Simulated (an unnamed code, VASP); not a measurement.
# Cross-check of MnS between VASP and the unnamed code, part 2 of 2

Wanted: the spread between two codes on one cell, functional and k mesh. The cell is taken from a series of runs on this material, whose earlier steps may have relaxed, scaled, displaced or heated it; both programs get it as it stands.

VASP 6.6.1 and the unnamed code.

So far: The structure; the unnamed code: single point, HSE06.

**3. VASP: single point, HSE06**

Level of this step: HSE06, spin-polarised from an antiferromagnetic start; plane waves and PAW (Mn_pv, S) (VASP).

The same cell, functional, mesh and smearing now go to VASP, with its own data sets.

Lines of VASP's logs that name or quote its potential files are left out.

The run reads the wave functions of an earlier VASP run, which isn't shown here.

INCAR

```
SYSTEM = MnS
PREC = Accurate
ENCUT = 400
EDIFF = 1E-06
NELM = 100
ISMEAR = -1
SIGMA = 0.05
LREAL = .FALSE.
ALGO = Normal
LHFCALC = .TRUE.
AEXX = 0.25
GGA = PE
HFSCREEN = 0.208
LASPH = .TRUE.
NBANDS = 27
ISPIN = 2
MAGMOM = 4.49 -4.49 -0.05 0.05
LMAXMIX = 4
PRECFOCK = Fast
LORBIT = 11
LWAVE = .FALSE.
LCHARG = .FALSE.
KPAR = 16
ISIF = 2
```

POSCAR

```
MnS
1.0
    0.0000000000     -2.6045000000     -2.6045000000
    0.0000000000      2.6045000000     -2.6045000000
    5.2090000000      0.0000000000      0.0000000000
Mn S
2 2
Direct
    0.5000000000      0.5000000000      0.5000000000
    0.0000000000      0.0000000000      0.0000000000
    0.5000000000      0.5000000000      0.0000000000
    0.0000000000      0.0000000000      0.5000000000
```

KPOINTS

```
Automatic mesh
0
Gamma
6 6 5
0 0 0
```

Potentials, in the order of the species: Mn_pv and S (PBE family, release 64).

Command:

```bash
mpirun -np 16 vasp_std
```

Numbers of over 12 decimals in the logs are rounded to 6 here.

Output:

```text
[banner, memory and clock lines left out]
running   16 mpi-ranks, on    1 nodes
 distrk:  each k-point on    1 cores,   16 groups
 distr:  one band on    1 cores,    1 groups

 POSCAR found type information on POSCAR MnS
 POSCAR found :  2 types and       4 ions
|                                                                             |
|           W    W    AA    RRRRR   N    N  II  N    N   GGGG   !!!           |
|           W    W   A  A   R    R  NN   N  II  NN   N  G    G  !!!           |
|           W    W  A    A  R    R  N N  N  II  N N  N  G       !!!           |
|           W WW W  AAAAAA  RRRRR   N  N N  II  N  N N  G  GGG   !            |
|           WW  WW  A    A  R   R   N   NN  II  N   NN  G    G                |
|           W    W  A    A  R    R  N    N  II  N    N   GGGG   !!!           |
|                                                                             |
|     For optimal performance we recommend to set                             |
|       NCORE = 2 up to number-of-cores-per-socket                            |
|     NCORE specifies how many cores store one orbital (NPAR=cpu/NCORE).      |
|     This setting can greatly improve the performance of VASP for DFT.       |
|     The default, NCORE=1 might be grossly inefficient on modern             |
|     multi-core architectures or massively parallel machines. Do your        |
|     Unfortunately you need to use the default for GW and RPA                |
|     calculations (for HF NCORE is supported but not extensively tested      |
|     yet).                                                                   |
|                                                                             |

 LDA part: xc-table for (Slater+PW92), standard interpolation
 found WAVECAR, reading the header
 POSCAR, INCAR and KPOINTS ok, starting setup
 FFT: planning ... GRIDC
 FFT: planning ... GRID_SOFT
 FFT: planning ... GRID
 reading WAVECAR
 the WAVECAR file was read successfully
 initial charge from wavefunction
 entering main loop
       N       E                     dE             d eps       ncg     rms          rms(c)
DAV:   1    -0.408093880091E+02   -0.40809E+02   -0.23152E+00  3700   0.170E+01    0.451E+00
DAV:   2    -0.409308468052E+02   -0.12146E+00   -0.51053E-01  3790   0.553E+00    0.333E+00
DAV:   3    -0.409387128464E+02   -0.78660E-02   -0.64057E-02  3776   0.186E+00    0.190E+00
DAV:   4    -0.409384967013E+02    0.21615E-03   -0.34807E-03  3821   0.443E-01    0.112E+00
DAV:   5    -0.409384832739E+02    0.13427E-04   -0.55456E-04  3559   0.235E-01    0.634E-01
DAV:   6    -0.409383806785E+02    0.10260E-03   -0.58396E-05  3486   0.837E-02    0.372E-01
DAV:   7    -0.409383522311E+02    0.28447E-04   -0.33592E-05  3831   0.490E-02    0.212E-01
DAV:   8    -0.409383421195E+02    0.10112E-04   -0.76386E-06  3751   0.259E-02    0.123E-01
DAV:   9    -0.409383386151E+02    0.35045E-05   -0.35316E-06  3494   0.177E-02    0.713E-02
DAV:  10    -0.409383372036E+02    0.14115E-05   -0.78781E-07  2543   0.940E-03    0.421E-02
DAV:  11    -0.409383366337E+02    0.56983E-06   -0.51934E-07  1779   0.713E-03
   1 F= -.40938337E+02 E0= -.40938337E+02  d E =-.231908E-08  mag=     0.0000
```

OUTCAR, selected parts (step 3):

```text
ion  position               nearest neighbor table
   1  0.500  0.500  0.500-   3 2.60   4 2.60   3 2.60   4 2.60   4 2.60   4 2.60
   2  0.000  0.000  0.000-   3 2.60   4 2.60   4 2.60   3 2.60   3 2.60   3 2.60
   3  0.500  0.500  0.000-   1 2.60   2 2.60   1 2.60   2 2.60   2 2.60   2 2.60
   4  0.000  0.000  0.500-   1 2.60   2 2.60   2 2.60   1 2.60   1 2.60   1 2.60

  LATTYP: Found a simple tetragonal cell.
 ALAT       =     3.6833192232
 C/A-ratio  =     1.4142135624

 Subroutine GETGRP returns: Found 16 space group operations
 (whereof 16 operations were pure point group operations)

The static configuration has the point symmetry D_4h.

 Found     30 irreducible k-points:

   k-points           NKPTS =     30   k-points in BZ     NKDIM =    180   number of bands    NBANDS=     27

   dimension x,y,z NGX =    24 NGY =   24 NGZ =   36
   dimension x,y,z NGXF=    48 NGYF=   48 NGZF=   72

   ENCUT  =  400.0 eV  29.40 Ry    5.42 a.u.   6.01  6.01  8.49*2*pi/ulx,y,z

   NELECT =      38.0000    total number of electrons

 k-points in reciprocal lattice and weights: Automatic mesh
   0.00000000  0.00000000  0.00000000       0.006
   0.16666667  0.00000000  0.00000000       0.022
   0.33333333  0.00000000  0.00000000       0.022
   0.50000000  0.00000000  0.00000000       0.011
   0.16666667  0.16666667  0.00000000       0.022
   0.33333333  0.16666667  0.00000000       0.044
   0.50000000  0.16666667  0.00000000       0.022
   0.33333333  0.33333333  0.00000000       0.022
   0.50000000  0.33333333  0.00000000       0.022
[...]
0.50000000  0.33333333  0.40000000       0.044
   0.50000000  0.50000000  0.40000000       0.011

  exchange ACFDT corr.  =         0.00000000  see jH, gK, PRB 81, 115126

 average (electrostatic) potential at core
       1 -61.8011       2 -61.8011       3 -81.3174       4 -81.3174

 E-fermi :   6.7735

 spin component 1
 k-point     1 :       0.0000    0.0000    0.0000
  band No.  band energies     occupation
    ...
     15       2.6577      1.00000
     16       2.6577      1.00000
     17       4.4291      1.00000
     18       4.4343      1.00000
     19       4.4343      1.00000
     20       7.6485      0.00000
     21       8.2007      0.00000
     22       8.9068      0.00000
     23       9.4087      0.00000
     24       9.4087      0.00000
    ...

 k-point     2 :       0.1667    0.0000    0.0000
  band No.  band energies     occupation
    ...
     15       2.0951      1.00000
     16       2.9635      1.00000
     17       3.4462      1.00000
     18       4.1947      1.00000
     19       4.5891      1.00000
     20       8.2293      0.00000
     21       9.0786      0.00000
     22       9.4524      0.00000
     23       9.4753      0.00000
     24       9.4787      0.00000
    ...

 k-point     3 :       0.3333    0.0000    0.0000
  band No.  band energies     occupation
    ...
     15       1.5455      1.00000
     16       2.6552      1.00000
     17       2.9780      1.00000
     18       3.6130      1.00000
     19       5.3635      1.00000
     20       9.2243      0.00000
     21       9.4380      0.00000
     22       9.5434      0.00000
     23       9.6991      0.00000
     24      10.7931      0.00000
    ...

 k-point     4 :       0.5000    0.0000    0.0000
  band No.  band energies     occupation
    ...
     15       1.7742      1.00000
     16       2.5501      1.00000
     17       2.8914      1.00000
     18       3.2083      1.00000
     19       5.8891      1.00000
     20       9.4300      0.00000
     21       9.5911      0.00000
     22       9.8586      0.00000
     23      10.0665      0.00000
     24      11.6087      0.00000
    ...

 k-point     5 :       0.1667    0.1667    0.0000
  band No.  band energies     occupation
    ...
     15       2.1452      1.00000
     16       2.1935      1.00000
     17       3.5843      1.00000
     18       3.9695      1.00000
     19       4.0131      1.00000
     20       8.9020      0.00000
     21       9.1047      0.00000
     22       9.2852      0.00000
     23       9.4224      0.00000
     24       9.7574      0.00000
    ...

 k-point     6 :       0.3333    0.1667    0.0000
  band No.  band energies     occupation
    ...
     15       1.7550      1.00000
     16       2.1950      1.00000
     17       2.9875      1.00000
     18       3.5107      1.00000
     19       4.4106      1.00000
     20       9.0303      0.00000
     21       9.4964      0.00000
     22       9.5543      0.00000
     23       9.7260      0.00000
     24      10.1947      0.00000
    ...

  Total        0.1602279      0.1786895      0.1786895      0.0000000      0.0000000      0.0000000
  in kB        3.6325843      4.0511328      4.0511328      0.0000000      0.0000000      0.0000000
  external PRESSURE =       3.9116167 kB  Pullay stress =       0.0000000 kB

  energy-cutoff  :      400.00
  volume of cell :       70.67
      direct lattice vectors                 reciprocal lattice vectors
     0.000000000 -2.604500000 -2.604500000     0.000000000 -0.191975427 -0.191975427
     0.000000000  2.604500000 -2.604500000     0.000000000  0.191975427 -0.191975427
     5.209000000  0.000000000  0.000000000     0.191975427  0.000000000  0.000000000

 POSITION                                       TOTAL-FORCE (eV/Angst)
 -----------------------------------------------------------------------------------
      2.60450      0.00000     -2.60450         0.000000     -0.000000     -0.000000
      0.00000      0.00000      0.00000         0.000000     -0.000000      0.000000
      0.00000      0.00000     -2.60450        -0.000000      0.000000      0.000000
      2.60450      0.00000      0.00000         0.000000      0.000000     -0.000000
 -----------------------------------------------------------------------------------
    total drift:                               -0.000005      0.000010     -0.000001

  FREE ENERGIE OF THE ION-ELECTRON SYSTEM (eV)
  ---------------------------------------------------
  free  energy   TOTEN  =       -40.9383366337 eV

  energy  without entropy=      -40.9383366314  energy(sigma->0) =      -40.93833663

 total charge
# of ion       s       p       d       tot
------------------------------------------
    1        0.209   6.167   4.881  11.257
    2        0.209   6.167   4.881  11.257
    3        1.313   2.479   0.000   3.792
    4        1.313   2.479   0.000   3.792
--------------------------------------------------
tot          3.045  17.292   9.763  30.099

 magnetization (x)
# of ion       s       p       d       tot
------------------------------------------
    1        0.035   0.032   4.469   4.536
    2       -0.035  -0.032  -4.469  -4.536
    3       -0.008  -0.029   0.000  -0.036
    4        0.008   0.029   0.000   0.036
--------------------------------------------------
tot          0.000   0.000   0.000   0.000

[... 1 further part left out ...]
```

The magnetic state follows from one typed start and may not be the lowest.

**4. Comparison**

Known differences besides the potentials themselves: exact exchange at q = 0 is treated differently, which shows on coarse meshes; VASP keeps PBE cores, the unnamed code makes them for the functional; the data sets hold 42 valence electrons in the unnamed code (on its default PAW (the set named soft_2) files) and 38 in VASP; the cutoff is 420 eV in the unnamed code and 400 eV in VASP; VASP takes a coarser grid for exact exchange (PRECFOCK = Fast); site moments are counted in spheres of each program's own size. Total energies have different zeros and are not compared.

The two programs side by side:

```csv
quantity,unnamed code,VASP,difference
moment on Mn1 (μB),4.49,4.54,-0.04
moment on Mn2 (μB),-4.49,-4.54,+0.04
```

**5. Summary of results**

| Property | Result |
| --- | --- |
| difference in moment on Mn1 (single point, HSE06) | -0.045 μB |

The difference in moment on Mn1 is -0.045 μB (single point, HSE06). The data sets hold unlike numbers of valence electrons (42 in the unnamed code and 38 in VASP), so part of the differences may come from the potentials. How closely two codes agree says nothing of how well the functional describes the real material.

[Lines on the potential files, build, host, timing and source positions are cut from VASP's logs without a mark.]

[Logs are printed without paths, hosts, clocks, repeated set-up lines and the standing remarks that a program may print on its own settings, such as how far it seeks lower states.]

[Hosts, paths, dates, database ids (printed as entryN), source tags and the programs' standing remarks are cut or masked in the printed files.]

[VASP runs that did not converge can be left out without a line of their own.]
